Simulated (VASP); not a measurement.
Here is a VASP 6.6.1 calculation.

The input INCAR:

```
ALGO = Normal
EDIFF = 1E-8
ENCUT = 520
GGA = PE
ISIF = 2
ISMEAR = -1
LASPH = True
LCHARG = False
LEFG = True
LREAL = False
LWAVE = False
NBANDS = 13
NELM = 100
PREC = Accurate
SIGMA = 0.08
```

KPOINTS

```
k-points
0
Gamma
  11 11 11
```

File POSCAR:

```
SrMg
1.0
    3.9000000000      0.0390000000      0.0390000000
    0.0390000000      3.9000000000      0.0390000000
    0.0390000000      0.0390000000      3.9000000000
Sr Mg
1 1
Direct
    0.5000000000      0.5000000000      0.5000000000
    0.0000000000      0.0000000000      0.0000000000
```

Potentials or basis: VASP PAW PBE potentials, release 64 (Sr_sv, Mg).

The run is started by

```sh
$ cat potpaw_PBE.64/Sr_sv/POTCAR potpaw_PBE.64/Mg/POTCAR > POTCAR
$ mpirun -np 1 vasp_std > vasp.out
```

Problem. Estimate the pressure.

Solution. 6.3 GPa.

Problem. Estimate the band gap on the k mesh.

Solution. None (metal or under the smearing width).

Stress tensor (GPa, compression positive):
```
 6.28 -0.62 -0.62
-0.62  6.28 -0.62
-0.62 -0.62  6.28
```

The VASP run behind this (2 atoms in its input) took 78 s of wall time on one MPI rank of Intel Xeon Platinum 8375C (Ice Lake). The host was shared, so the time is rough.
